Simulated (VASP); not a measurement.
# Gap, carriers and strain in CaS (Fm-3m), part 3 of 8

Wanted: where the band edges of CaS lie, how heavy the carriers are and how strain moves the gap. The start is a cell from a database of measured crystal structures.

VASP 6.6.1, plane waves and PAW; the level of theory is named at each step.

So far, least gap on mesh and path (eV): step 3 (bands on a dense mesh, PBE) 2.35; step 5 (bands with spin-orbit coupling, PBE, spin-orbit coupling) 2.31.

The database entry behind the starting cell differs from later determinations by our own check (0.1 to 0.3 % short, probably kX units), so it need not match the best structure at ambient conditions.

## Step 6: Effective masses with spin-orbit coupling

Level of this step: PBE, spin-orbit coupling; plane waves and PAW (Ca_sv, S) (VASP).

The masses are taken again with the coupling, at the edges of the step before.

The input, INCAR:

```
SYSTEM = CaS
PREC = Accurate
ENCUT = 400
EDIFF = 1E-08
NELM = 100
ISMEAR = 0
SIGMA = 0.02
LREAL = .FALSE.
ALGO = Normal
GGA = PE
LNONCOLLINEAR = .TRUE.
MAGMOM = 0 0 0 0 0 0
NBANDS = 28
GGA_COMPAT = .FALSE.
LASPH = .TRUE.
LSORBIT = .TRUE.
LORBIT = 11
LWAVE = .FALSE.
LCHARG = .FALSE.
KPAR = 4
```

The input, POSCAR:

```
CaS
1.0
    0.0000000000      2.8430000000      2.8430000000
    2.8430000000      0.0000000000      2.8430000000
    2.8430000000      2.8430000000      0.0000000000
Ca S
1 1
Direct
    0.0000000000      0.0000000000      0.0000000000
    0.5000000000      0.5000000000      0.5000000000
```

The input, KPOINTS:

```
Automatic mesh
0
Gamma
8 8 8
0 0 0
```

The input, KPOINTS_OPT:

```
points round the band edges
26
Reciprocal
  0.0000000000   0.0000000000   0.0000000000 1
  0.5000000000   0.5000000000   0.0000000000 1
 -0.0000000000  -0.0036198200  -0.0036198200 1
  0.0000000000   0.0036198200   0.0036198200 1
 -0.0036198200   0.0000000000  -0.0036198200 1
  0.0036198200   0.0000000000   0.0036198200 1
 -0.0036198200  -0.0036198200   0.0000000000 1
  0.0036198200   0.0036198200   0.0000000000 1
 -0.0000000000  -0.0135743251  -0.0135743251 1
  0.0000000000   0.0135743251   0.0135743251 1
 -0.0135743251   0.0000000000  -0.0135743251 1
  0.0135743251   0.0000000000   0.0135743251 1
 -0.0135743251  -0.0135743251   0.0000000000 1
  0.0135743251   0.0135743251   0.0000000000 1
  0.5000000000   0.4963801800  -0.0036198200 1
  0.5000000000   0.5036198200   0.0036198200 1
  0.4963801800   0.5000000000  -0.0036198200 1
  0.5036198200   0.5000000000   0.0036198200 1
  0.4963801800   0.4963801800   0.0000000000 1
  0.5036198200   0.5036198200   0.0000000000 1
  0.5000000000   0.4864256749  -0.0135743251 1
  0.5000000000   0.5135743251   0.0135743251 1
  0.4864256749   0.5000000000  -0.0135743251 1
  0.5135743251   0.5000000000   0.0135743251 1
  0.4864256749   0.4864256749   0.0000000000 1
  0.5135743251   0.5135743251   0.0000000000 1
```

The projector-augmented-wave data sets are Ca_sv and S (PBE family, release 64).

Command:

```
mpirun -np 4 vasp_ncl
```

Log:

```text
[... set-up lines as in an earlier step ...]
 entering main loop
       N       E                     dE             d eps       ncg     rms          rms(c)
[... 12 cycles as in an earlier step ...]
DAV:  13    -0.103661296924E+02   -0.57352E-06   -0.13463E-06  2412   0.834E-03    0.635E-03
DAV:  14    -0.103661296681E+02    0.24319E-07   -0.70473E-07  2056   0.546E-03    0.451E-03
DAV:  15    -0.103661294168E+02    0.25121E-06   -0.44451E-08  1996   0.186E-03    0.274E-03
DAV:  16    -0.103661292894E+02    0.12749E-06   -0.15389E-08  1704   0.863E-04    0.754E-04
DAV:  17    -0.103661292839E+02    0.54667E-08   -0.16824E-09   900   0.290E-04
   1 F= -.10366129E+02 E0= -.10366129E+02  d E =-.522921E-48  mag=    -0.0000     0.0000    -0.0000
 Start KPOINTS_OPT (optional k-point list driver)
k-point batch [1-26\26]
       N       E                     dE             ncg
DAV:   1    -0.135356499610E+04   -0.77342E+04     1456
DAV:   2    -0.450969511352E+04   -0.31561E+04     1800
DAV:   3    -0.469591344850E+04   -0.18622E+03     2064
DAV:   4    -0.470424921928E+04   -0.83358E+01     2076
DAV:   5    -0.470441785357E+04   -0.16863E+00     1936
DAV:   6    -0.470441920051E+04   -0.13469E-02     1948
DAV:   7    -0.470441922489E+04   -0.24380E-04     1960
DAV:   8    -0.470441922549E+04   -0.60422E-06     2040
DAV:   9    -0.470441922551E+04   -0.13461E-07     1340
DAV:  10    -0.470441922551E+04   -0.11441E-08     1184
```

Run time: 19 s. Hardware: 4 MPI ranks of AMD EPYC 9R45, shared host; peak memory 1 GiB.

OUTCAR, selected parts (step 6):

```text
   NELECT =      16.0000    total number of electrons

 E-fermi :   2.9948

 k-point     1 :       0.0000    0.0000    0.0000
  band No.  band energies     occupation
    ...
     12       2.7001      1.00000
     13       2.7937      1.00000
     14       2.7937      1.00000
     15       2.7937      1.00000
     16       2.7937      1.00000
     17       6.9239      0.00000
     18       6.9239      0.00000
     19       6.9239      0.00000
     20       6.9239      0.00000
     21       6.9310      0.00000
    ...

  Total        0.2773038      0.2773038      0.2773038      0.0000000      0.0000000     -0.0000000
  in kB        9.6673153      9.6673153      9.6673153      0.0000000      0.0000000     -0.0000000
  external PRESSURE =       9.6673153 kB  Pullay stress =       0.0000000 kB

 POSITION                                       TOTAL-FORCE (eV/Angst)
 -----------------------------------------------------------------------------------
      0.00000      0.00000      0.00000         0.000000     -0.000000      0.000000
      2.84300      2.84300      2.84300        -0.000000      0.000000     -0.000000
 -----------------------------------------------------------------------------------
    total drift:                                0.000000      0.000000      0.000000

  FREE ENERGIE OF THE ION-ELECTRON SYSTEM (eV)
  ---------------------------------------------------
  free  energy   TOTEN  =       -10.3661292839 eV

  energy  without entropy=      -10.3661292839  energy(sigma->0) =      -10.36612928

 Spin-Orbit-Coupling matrix elements
 Ion:    1  E_soc:     -0.0058044
 Ion:    2  E_soc:     -0.0016943

 magnetization (x)
# of ion       s       p       d       tot
------------------------------------------
    1       -0.000   0.000   0.000   0.000
    2        0.000   0.000   0.000   0.000
--------------------------------------------------
tot         -0.000   0.000   0.000   0.000

 magnetization (y)
# of ion       s       p       d       tot
------------------------------------------
    1        0.000   0.000   0.000   0.000
    2        0.000   0.000   0.000   0.000
--------------------------------------------------
tot          0.000   0.000   0.000   0.000

 magnetization (z)
# of ion       s       p       d       tot
------------------------------------------
    1       -0.000   0.000   0.000  -0.000
    2       -0.000   0.000   0.000   0.000
--------------------------------------------------
tot         -0.000   0.000   0.000   0.000

[... 8 parts as in an earlier step ...]

[... 9 further parts left out ...]
```

This step gave:

- SCF cycles: 17
- pressure: 0.9667 GPa

The spin moment in the PAW sphere vanishes on all atoms.

On-site spin-orbit energy by atom:

| atom | on-site spin-orbit energy (eV) |
| --- | --- |
| Ca1 | -0.0058 |
| S2 | -0.0017 |

Central differences; holes have negative curvature. Effective masses along the Cartesian axes:

```
edge  band from the gap  direction  step (Å⁻¹)  mass (electron masses)
 VBM                 -1          x       0.008                  -1.192
 VBM                 -2          x       0.008                  -1.192
 VBM                 -3          x       0.008                 -0.3067
 VBM                 -4          x       0.008                 -0.3067
 VBM                 -1          y       0.008                  -1.192
 VBM                 -2          y       0.008                  -1.192
 VBM                 -3          y       0.008                 -0.3067
 VBM                 -4          y       0.008                 -0.3067
 VBM                 -1          z       0.008                  -1.192
 VBM                 -2          z       0.008                  -1.192
 VBM                 -3          z       0.008                 -0.3067
 VBM                 -4          z       0.008                 -0.3067
 VBM                 -1          x        0.03                  -1.195
 VBM                 -2          x        0.03                  -1.195
 VBM                 -3          x        0.03                  -0.318
 VBM                 -4          x        0.03                  -0.318
 VBM                 -1          y        0.03                  -1.195
 VBM                 -2          y        0.03                  -1.195
 VBM                 -3          y        0.03                  -0.318
 VBM                 -4          y        0.03                  -0.318
 VBM                 -1          z        0.03                  -1.195
 VBM                 -2          z        0.03                  -1.195
 VBM                 -3          z        0.03                  -0.318
 VBM                 -4          z        0.03                  -0.318
 CBM                  1          x       0.008                    0.31
 CBM                  2          x       0.008                    0.31
 CBM                  1          y       0.008                    0.31
 CBM                  2          y       0.008                    0.31
 CBM                  1          z       0.008                   1.444
 CBM                  2          z       0.008                   1.444
 CBM                  1          x        0.03                  0.3097
 CBM                  2          x        0.03                  0.3097
 CBM                  1          y        0.03                  0.3097
 CBM                  2          y        0.03                  0.3097
 CBM                  1          z        0.03                   1.421
 CBM                  2          z        0.03                   1.421
```

(Continued in part 4 of 8.)

[Lines on the potential files, build, host, timing and source positions are cut from VASP's logs without a mark.]

[Logs are printed without paths, hosts, clocks, repeated set-up lines and the standing remarks that a program may print on its own settings, such as how far it seeks lower states.]

[Hosts, paths, dates, database ids (printed as entryN), source tags and the programs' standing remarks are cut or masked in the printed files.]

[In band tables of VASP the shares of atoms and orbitals are scaled to a sum of 1 inside the atoms' spheres.]

[Gaps and slopes under strain along one axis are those of the sampled path and mesh points; where strain splits equal valleys, another of them can be the edge.]
